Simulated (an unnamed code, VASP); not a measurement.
**NaH in two plane-wave programs**

Aim: how closely do two programs agree when they are given the same cell, functional and k mesh?

Calculated with the unnamed code; plane waves, with VASP 6.6.1 beside it; zone-centre phonons at PBEsol and relaxation of cell and atoms at r2SCAN.

## (1) Starting point

It takes space group Fm-3m (No. 225, cubic). The conventional cell has a = 4.742 Å, b = 4.742 Å, c = 4.742 Å, α = 90.00°, β = 90.00°, γ = 90.00°. Nearest to Na lie 6 H at 2.37 Å. Nearest to H lie 6 Na at 2.37 Å. Farther neighbours are not listed.

Structure file:

```
Na H
1.0
     0.00000    2.37092    2.37092
     2.37092    0.00000    2.37092
     2.37092    2.37092    0.00000
Na H
1 1
Cartesian
  0.0000 0.0000 0.0000
  2.3709 2.3709 2.3709
```

## (2) VASP: zone-centre phonons, PBEsol

Second derivatives magnify differences that forces hide, and they need a tight electronic threshold.

Lines of VASP's logs that name or quote its potential files are left out.

File INCAR:

```
SYSTEM = NaH
PREC = Accurate
ENCUT = 500
EDIFF = 1E-08
NELM = 100
ISMEAR = 0
SIGMA = 0.03
LREAL = .FALSE.
ALGO = Normal
GGA = PS
NBANDS = 10
LORBIT = 11
LWAVE = .FALSE.
LCHARG = .FALSE.
KPAR = 4
IBRION = 8
LEPSILON = .TRUE.
LPEAD = .TRUE.
ISIF = 2
```

File POSCAR:

```
NaH
1.0
    0.0000000000      2.3709225654      2.3709225654
    2.3709225654      0.0000000000      2.3709225654
    2.3709225654      2.3709225654      0.0000000000
Na H
1 1
Direct
    0.0000000000      0.0000000000      0.0000000000
    0.5000000000      0.5000000000      0.5000000000
```

File KPOINTS:

```
Automatic mesh
0
Gamma
16 16 16
0 0 0
```

Potentials, in the order of the species: Na_pv and H (PBE family, release 64).

The run is started by

```console
mpirun -np 4 vasp_std
```

Numbers of over 12 decimals in the logs are rounded to 6 here.

Log:

```text
[banner, memory and clock lines left out]
running    4 mpi-ranks, on    1 nodes
 distrk:  each k-point on    1 cores,    4 groups
 distr:  one band on    1 cores,    1 groups

 POSCAR found type information on POSCAR NaH
 POSCAR found :  2 types and       2 ions
|                                                                             |
|               ----> ADVICE to this user running VASP <----                  |
|                                                                             |
|     You enforced a specific xc type in the INCAR file but a different       |
|     [... a line on the potential file left out ...]
|     I HOPE YOU KNOW WHAT YOU ARE DOING!                                     |
|                                                                             |

 LDA part: xc-table for (Slater+PW92), standard interpolation
 POSCAR, INCAR and KPOINTS ok, starting setup
 FFT: planning ... GRIDC
 FFT: planning ... GRID_SOFT
 FFT: planning ... GRID
 WAVECAR not read
 entering main loop
       N       E                     dE             d eps       ncg     rms          rms(c)
DAV:   1     0.303164000445E+02    0.30316E+02   -0.45545E+03  2910   0.802E+02
DAV:   2    -0.448002492048E+01   -0.34796E+02   -0.34231E+02  3020   0.175E+02
DAV:   3    -0.546058023904E+01   -0.98056E+00   -0.97944E+00  3498   0.308E+01
DAV:   4    -0.546647259541E+01   -0.58924E-02   -0.58918E-02  3322   0.240E+00
DAV:   5    -0.546652690669E+01   -0.54311E-04   -0.54310E-04  3262   0.230E-01    0.295E+00
DAV:   6    -0.516585134828E+01    0.30068E+00   -0.30223E-01  3544   0.369E+00    0.138E+00
DAV:   7    -0.508119707268E+01    0.84654E-01   -0.27821E-01  3236   0.256E+00    0.319E-01
DAV:   8    -0.508340928976E+01   -0.22122E-02   -0.66843E-03  3228   0.109E+00    0.650E-02
DAV:   9    -0.508342906560E+01   -0.19776E-04   -0.63827E-04  3574   0.335E-01    0.178E-02
DAV:  10    -0.508341698949E+01    0.12076E-04   -0.36255E-05  3186   0.463E-02    0.277E-03
DAV:  11    -0.508341754069E+01   -0.55120E-06   -0.12864E-06  3308   0.714E-03    0.217E-03
DAV:  12    -0.508341735412E+01    0.18657E-06   -0.13861E-07  3236   0.258E-03    0.169E-04
DAV:  13    -0.508341736308E+01   -0.89608E-08   -0.62144E-09  2520   0.550E-04
   1 F= -.50834174E+01 E0= -.50834174E+01  d E =-.839053E-15
 Linear response reoptimize wavefunctions to high precision
DAV:   1    -0.508341737826E+01   -0.15181E-07   -0.15511E-10  2064   0.103E-04
DAV:   2    -0.508341737824E+01    0.24329E-10   -0.96707E-12  1616   0.328E-05
 Linear response to external field (no local field effect), progress :
  Direction:   1
       N       E                     dE             d eps       ncg     rms          rms(c)
RMM:   1    -0.132376636879E+00   -0.13238E+00   -0.26331E-01  1300   0.306E+00
RMM:   2    -0.135971694848E+00   -0.35951E-02   -0.36515E-03  1854   0.444E-01
RMM:   3    -0.136004347536E+00   -0.32653E-04   -0.88922E-05  1882   0.707E-02
RMM:   4    -0.136004874131E+00   -0.52660E-06   -0.22402E-06  1831   0.106E-02
RMM:   5    -0.136004891183E+00   -0.17052E-07   -0.74513E-08  1824   0.202E-03
RMM:   6    -0.136004891860E+00   -0.67722E-09   -0.27687E-09  1443   0.361E-04
 change of polarisation eV/A/(eV/A) component  1 :     0.272    -0.188    -0.161
 dielectric tensor                  component  1 :     2.847    -1.275    -1.092
 Linear response to external field (no local field effect), progress :
  Direction:   2
       N       E                     dE             d eps       ncg     rms          rms(c)
RMM:   1    -0.116764730130E+00   -0.11676E+00   -0.25833E-01  1304   0.296E+00
RMM:   2    -0.120415205626E+00   -0.36505E-02   -0.36235E-03  1855   0.442E-01
RMM:   3    -0.120435772157E+00   -0.20567E-04   -0.93807E-05  1906   0.698E-02
RMM:   4    -0.120436357787E+00   -0.58563E-06   -0.25681E-06  1810   0.105E-02
RMM:   5    -0.120436375746E+00   -0.17959E-07   -0.79960E-08  1866   0.202E-03
RMM:   6    -0.120436376421E+00   -0.67482E-09   -0.25807E-09  1471   0.343E-04
 change of polarisation eV/A/(eV/A) component  2 :    -0.188     0.241     0.192
 dielectric tensor                  component  2 :    -1.275     2.635     1.302
 Linear response to external field (no local field effect), progress :
  Direction:   3
       N       E                     dE             d eps       ncg     rms          rms(c)
RMM:   1    -0.254872985605E+00   -0.25487E+00   -0.44130E-01  1354   0.336E+00
RMM:   2    -0.259100937361E+00   -0.42280E-02   -0.34446E-03  1838   0.422E-01
RMM:   3    -0.259123261866E+00   -0.22325E-04   -0.92569E-05  1870   0.708E-02
RMM:   4    -0.259123855544E+00   -0.59368E-06   -0.22832E-06  1813   0.107E-02
RMM:   5    -0.259123874262E+00   -0.18719E-07   -0.76074E-08  1814   0.195E-03
RMM:   6    -0.259123874911E+00   -0.64879E-09   -0.23753E-09  1486   0.355E-04
 change of polarisation eV/A/(eV/A) component  3 :    -0.161     0.192     0.518
 dielectric tensor                  component  3 :    -1.092     1.302     4.518
 Linear response to external field, progress :
  Direction:   1
       N       E                     dE             d eps       ncg     rms          rms(c)
RMM:   1    -0.168029344165E+00   -0.16803E+00   -0.32103E-01  3204   0.312E+00
RMM:   2    -0.171845675065E+00   -0.38163E-02   -0.34882E-03  4456   0.435E-01    0.518E-01
RMM:   3    -0.170796464238E+00    0.10492E-02   -0.13643E-03 11905   0.193E-01    0.313E-01
RMM:   4    -0.187036621344E+00   -0.16240E-01   -0.32561E-03 15594   0.304E-01    0.300E-02
RMM:   5    -0.188774009160E+00   -0.17374E-02   -0.45592E-05 12529   0.461E-02    0.362E-03
RMM:   6    -0.188771348202E+00    0.26610E-05   -0.11029E-06 12250   0.654E-03    0.890E-04
RMM:   7    -0.188756247035E+00    0.15101E-04   -0.49424E-08 12352   0.178E-03    0.241E-04
RMM:   8    -0.188771408917E+00   -0.15162E-04   -0.43107E-09 13326   0.580E-04    0.720E-05
RMM:   9    -0.188770004840E+00    0.14041E-05   -0.15839E-10 11316   0.116E-04    0.294E-05
RMM:  10    -0.188768369474E+00    0.16354E-05   -0.18375E-10  6334   0.421E-05    0.209E-06
 change of polarisation eV/A/(eV/A) component  1 :     0.331    -0.088    -0.058
 dielectric tensor                  component  1 :     3.249    -0.599    -0.393
 Linear response to external field, progress :
  Direction:   2
       N       E                     dE             d eps       ncg     rms          rms(c)
RMM:   1    -0.168025113805E+00   -0.16803E+00   -0.32099E-01  3204   0.312E+00
RMM:   2    -0.171840953401E+00   -0.38158E-02   -0.34861E-03  4453   0.436E-01    0.518E-01
RMM:   3    -0.170791654891E+00    0.10493E-02   -0.13640E-03 11917   0.193E-01    0.313E-01
RMM:   4    -0.187032224210E+00   -0.16241E-01   -0.32553E-03 15628   0.304E-01    0.300E-02
RMM:   5    -0.188768374618E+00   -0.17362E-02   -0.45585E-05 12528   0.461E-02    0.362E-03
RMM:   6    -0.188766670307E+00    0.17043E-05   -0.11035E-06 12250   0.655E-03    0.890E-04
RMM:   7    -0.188751496892E+00    0.15173E-04   -0.49253E-08 12348   0.178E-03    0.242E-04
RMM:   8    -0.188766692069E+00   -0.15195E-04   -0.43354E-09 13324   0.580E-04    0.723E-05
RMM:   9    -0.188765293632E+00    0.13984E-05   -0.20834E-10 11346   0.116E-04    0.299E-05
RMM:  10    -0.188763642257E+00    0.16514E-05   -0.14444E-10  6427   0.422E-05    0.204E-06
 change of polarisation eV/A/(eV/A) component  2 :    -0.060     0.331    -0.013
 dielectric tensor                  component  2 :    -0.410     3.249    -0.087
 Linear response to external field, progress :
  Direction:   3
       N       E                     dE             d eps       ncg     rms          rms(c)
RMM:   1    -0.167980514453E+00   -0.16798E+00   -0.32093E-01  3204   0.312E+00
RMM:   2    -0.171796059065E+00   -0.38155E-02   -0.34873E-03  4454   0.436E-01    0.518E-01
RMM:   3    -0.170746915561E+00    0.10491E-02   -0.13638E-03 11919   0.193E-01    0.312E-01
RMM:   4    -0.186984806527E+00   -0.16238E-01   -0.32552E-03 15632   0.304E-01    0.300E-02
RMM:   5    -0.188722168820E+00   -0.17374E-02   -0.45599E-05 12529   0.461E-02    0.362E-03
RMM:   6    -0.188719198845E+00    0.29700E-05   -0.11022E-06 12252   0.654E-03    0.891E-04
RMM:   7    -0.188704048252E+00    0.15151E-04   -0.49285E-08 12346   0.178E-03    0.242E-04
RMM:   8    -0.188719200177E+00   -0.15152E-04   -0.43123E-09 13324   0.580E-04    0.719E-05
RMM:   9    -0.188717831701E+00    0.13685E-05   -0.19931E-10 11335   0.116E-04    0.299E-05
RMM:  10    -0.188716183914E+00    0.16478E-05   -0.13765E-10  6422   0.423E-05    0.203E-06
 change of polarisation eV/A/(eV/A) component  3 :    -0.017    -0.043     0.331
 dielectric tensor                  component  3 :    -0.115    -0.290     3.249
 Linear response DOF=           2
 Linear response progress:
  Degree of freedom:   1/  2
       N       E                     dE             d eps       ncg     rms          rms(c)
RMM:   1    -0.157611467551E+00   -0.15761E+00   -0.33456E-01  7126   0.580E+00
RMM:   2    -0.161475040154E+00   -0.38636E-02   -0.16466E-02 11957   0.119E+00    0.893E-03
RMM:   3    -0.161600020645E+00   -0.12498E-03   -0.41243E-04 13849   0.184E-01    0.378E-03
RMM:   4    -0.161629441906E+00   -0.29421E-04   -0.17411E-05 14025   0.370E-02    0.235E-03
RMM:   5    -0.161652411526E+00   -0.22970E-04   -0.14019E-06 13469   0.999E-03    0.443E-04
RMM:   6    -0.161654302944E+00   -0.18914E-05   -0.20125E-07 13942   0.285E-03    0.851E-05
RMM:   7    -0.161653897445E+00    0.40550E-06   -0.41505E-08 14088   0.103E-03    0.414E-05
RMM:   8    -0.161653978127E+00   -0.80682E-07   -0.13629E-08 14227   0.367E-04    0.206E-05
RMM:   9    -0.161654028730E+00   -0.50603E-07   -0.31679E-08 14955   0.170E-04    0.360E-06
RMM:  10    -0.161654057312E+00   -0.28582E-07   -0.49295E-09 14810   0.902E-05    0.322E-06
RMM:  11    -0.161654101772E+00   -0.44459E-07    0.27959E-09 14453   0.622E-05    0.192E-06
RMM:  12    -0.161654107982E+00   -0.62098E-08    0.24641E-08 14023   0.475E-05    0.320E-07
 first order change of Fermi-energy   0.16617E-03
 force on displaced ion       1 direction 1 :  -1.111   0.000   0.000
 Born effective charge ion    1 direction 1 :   0.949   0.000   0.000
 Linear response progress:
  Degree of freedom:   2/  2
       N       E                     dE             d eps       ncg     rms          rms(c)
RMM:   1    -0.157202371977E-01   -0.15720E-01   -0.41627E-03 13134   0.423E-01
RMM:   2    -0.158060470025E-01   -0.85810E-04   -0.11230E-04 12595   0.489E-02    0.774E-02
RMM:   3    -0.162051786157E-01   -0.39913E-03   -0.20430E-05 12748   0.253E-02    0.452E-02
RMM:   4    -0.170562454955E-01   -0.85107E-03   -0.44467E-05 12698   0.348E-02    0.241E-03
RMM:   5    -0.170638534831E-01   -0.76080E-05   -0.71276E-07 12061   0.608E-03    0.609E-04
RMM:   6    -0.170602044751E-01    0.36490E-05   -0.31386E-08 13225   0.161E-03    0.151E-04
RMM:   7    -0.170594665701E-01    0.73791E-06   -0.16913E-09 13587   0.302E-04    0.226E-05
RMM:   8    -0.170595653376E-01   -0.98768E-07   -0.92679E-11 13406   0.676E-05    0.776E-06
RMM:   9    -0.170595974979E-01   -0.32160E-07   -0.15504E-11 12891   0.138E-05    0.819E-07
RMM:  10    -0.170595861163E-01    0.11382E-07   -0.10599E-11 13747   0.536E-06    0.229E-07
RMM:  11    -0.170595874713E-01   -0.13550E-08   -0.10903E-11  6997   0.219E-06    0.738E-08
 first order change of Fermi-energy  -0.48813E-04
 force on displaced ion       2 direction 1 :  -1.091   0.000   0.000
 Born effective charge ion    2 direction 1 :  -0.949   0.000   0.000
 Born effective charges drift removed
 Linear response finished
```

From OUTCAR (step 2):

```text
ion  position               nearest neighbor table
   1  0.000  0.000  0.000-
   2  0.500  0.500  0.500-

  LATTYP: Found a face centered cubic cell.
 ALAT       =     4.7418451308

 Subroutine GETGRP returns: Found 48 space group operations
 (whereof 48 operations were pure point group operations)

The static configuration has the point symmetry O_h .

 Found    145 irreducible k-points:

   k-points           NKPTS =    145   k-points in BZ     NKDIM =    145   number of bands    NBANDS=     10

   dimension x,y,z NGX =    24 NGY =   24 NGZ =   24
   dimension x,y,z NGXF=    48 NGYF=   48 NGZF=   48

   ENCUT  =  500.0 eV  36.75 Ry    6.06 a.u.   6.11  6.11  6.11*2*pi/ulx,y,z

   NELECT =       8.0000    total number of electrons

 k-points in reciprocal lattice and weights: Automatic mesh
   0.00000000  0.00000000  0.00000000       0.000
   0.06250000  0.00000000  0.00000000       0.002
   0.12500000  0.00000000  0.00000000       0.002
   0.18750000  0.00000000  0.00000000       0.002
   0.25000000  0.00000000  0.00000000       0.002
   0.31250000  0.00000000  0.00000000       0.002
   0.37500000  0.00000000  0.00000000       0.002
   0.43750000  0.00000000  0.00000000       0.002
   0.50000000  0.00000000  0.00000000       0.001
[...]
-0.31250000  0.50000000  0.18750000       0.003
  -0.25000000  0.50000000  0.25000000       0.001

 average (electrostatic) potential at core
       1 -48.5226       2 -33.5587

  Total        0.1259780      0.1259780      0.1259780      0.0000000      0.0000000     -0.0000000
  in kB        7.5722190      7.5722190      7.5722190      0.0000000      0.0000000     -0.0000000
  external PRESSURE =       7.5722190 kB  Pullay stress =       0.0000000 kB

  energy-cutoff  :      500.00
  volume of cell :       26.66
      direct lattice vectors                 reciprocal lattice vectors
     0.000000000  2.370922565  2.370922565    -0.210888372  0.210888372  0.210888372
     2.370922565  0.000000000  2.370922565     0.210888372 -0.210888372  0.210888372
     2.370922565  2.370922565  0.000000000     0.210888372  0.210888372 -0.210888372

 POSITION                                       TOTAL-FORCE (eV/Angst)
 -----------------------------------------------------------------------------------
      0.00000      0.00000      0.00000         0.000000      0.000000      0.000000
      2.37092      2.37092      2.37092         0.000000      0.000000      0.000000
 -----------------------------------------------------------------------------------
    total drift:                                0.000000     -0.000000     -0.000000

 MACROSCOPIC STATIC DIELECTRIC TENSOR (including local field effects in DFT)
 ------------------------------------------------------
           3.249053     0.000000    -0.000000
           0.000000     3.249053     0.000000
          -0.000000     0.000000     3.249053
 ------------------------------------------------------

 PIEZOELECTRIC TENSOR (including local field effects)  for field in x, y, z        (C/m^2)
          XX          YY          ZZ          XY          YZ          ZX
  --------------------------------------------------------------------------------
  x     0.00000     0.00000     0.00000     0.00000     0.00000     0.00000
  y     0.00000     0.00000     0.00000     0.00000     0.00000     0.00000
  z     0.00000     0.00000     0.00000     0.00000     0.00000     0.00000

 BORN EFFECTIVE CHARGES (including local field effects) (in |e|, cummulative output)
 ---------------------------------------------------------------------------------
 ion    1
    1     0.94873     0.00000    -0.00000
    2     0.00000     0.94873    -0.00000
    3    -0.00000    -0.00000     0.94873
 ion    2
    1    -0.94873    -0.00000     0.00000
    2    -0.00000    -0.94873     0.00000
    3     0.00000     0.00000    -0.94873

 Eigenvectors and eigenvalues of the dynamical matrix
 ----------------------------------------------------

   1 f  =   16.689570 THz   104.863664 2PiTHz  556.704147 cm-1    69.022486 meV
             X         Y         Z           dx          dy          dz
      0.000000  0.000000  0.000000     0.000000    0.205937    0.000000
      2.370923  2.370923  2.370923     0.000000   -0.978565    0.000000

   2 f  =   16.689570 THz   104.863664 2PiTHz  556.704147 cm-1    69.022486 meV
             X         Y         Z           dx          dy          dz
      0.000000  0.000000  0.000000    -0.205937    0.000000    0.000000
      2.370923  2.370923  2.370923     0.978565    0.000000    0.000000

   3 f  =   16.689570 THz   104.863664 2PiTHz  556.704147 cm-1    69.022486 meV
             X         Y         Z           dx          dy          dz
      0.000000  0.000000  0.000000     0.000000    0.000000   -0.205937
      2.370923  2.370923  2.370923     0.000000    0.000000    0.978565

   4 f/i=    0.030182 THz     0.189638 2PiTHz    1.006760 cm-1     0.124822 meV
             X         Y         Z           dx          dy          dz
      0.000000  0.000000  0.000000     0.000000   -0.978565    0.000000
      2.370923  2.370923  2.370923     0.000000   -0.205937    0.000000

   5 f/i=    0.030182 THz     0.189638 2PiTHz    1.006760 cm-1     0.124822 meV
             X         Y         Z           dx          dy          dz
      0.000000  0.000000  0.000000     0.978565    0.000000    0.000000
      2.370923  2.370923  2.370923     0.205937    0.000000    0.000000

   6 f/i=    0.030182 THz     0.189638 2PiTHz    1.006760 cm-1     0.124822 meV
             X         Y         Z           dx          dy          dz
      0.000000  0.000000  0.000000     0.000000    0.000000    0.978565
      2.370923  2.370923  2.370923     0.000000    0.000000    0.205937

 MACROSCOPIC STATIC DIELECTRIC TENSOR IONIC CONTRIBUTION
 ------------------------------------------------------
           5.548406     0.000000     0.000000
           0.000000     5.548406     0.000000
           0.000000     0.000000     5.548406
 ------------------------------------------------------

 ELASTIC MODULI CONTR FROM IONIC RELAXATION (kBar)
 Direction    XX          YY          ZZ          XY          YZ          ZX
 --------------------------------------------------------------------------------
 XX           0.0000      0.0000      0.0000      0.0000      0.0000      0.0000
 YY           0.0000      0.0000      0.0000      0.0000      0.0000      0.0000
 ZZ           0.0000      0.0000      0.0000      0.0000      0.0000      0.0000
 XY           0.0000      0.0000      0.0000      0.0000      0.0000      0.0000
 YZ           0.0000      0.0000      0.0000      0.0000      0.0000      0.0000
 ZX           0.0000      0.0000      0.0000      0.0000      0.0000      0.0000
 --------------------------------------------------------------------------------

 PIEZOELECTRIC TENSOR IONIC CONTR  for field in x, y, z        (C/m^2)
          XX          YY          ZZ          XY          YZ          ZX
  --------------------------------------------------------------------------------
  x     0.00000     0.00000     0.00000     0.00000     0.00000     0.00000
  y     0.00000     0.00000     0.00000     0.00000     0.00000     0.00000
  z     0.00000     0.00000     0.00000     0.00000     0.00000     0.00000
```

[end of part 1 of 2]

[Lines on the potential files, build, host, timing and source positions are cut from VASP's logs without a mark.]

[Logs are printed without paths, hosts, clocks, repeated set-up lines and the standing remarks that a program may print on its own settings, such as how far it seeks lower states.]

[Hosts, paths, dates, database ids (printed as entryN), source tags and the programs' standing remarks are cut or masked in the printed files.]
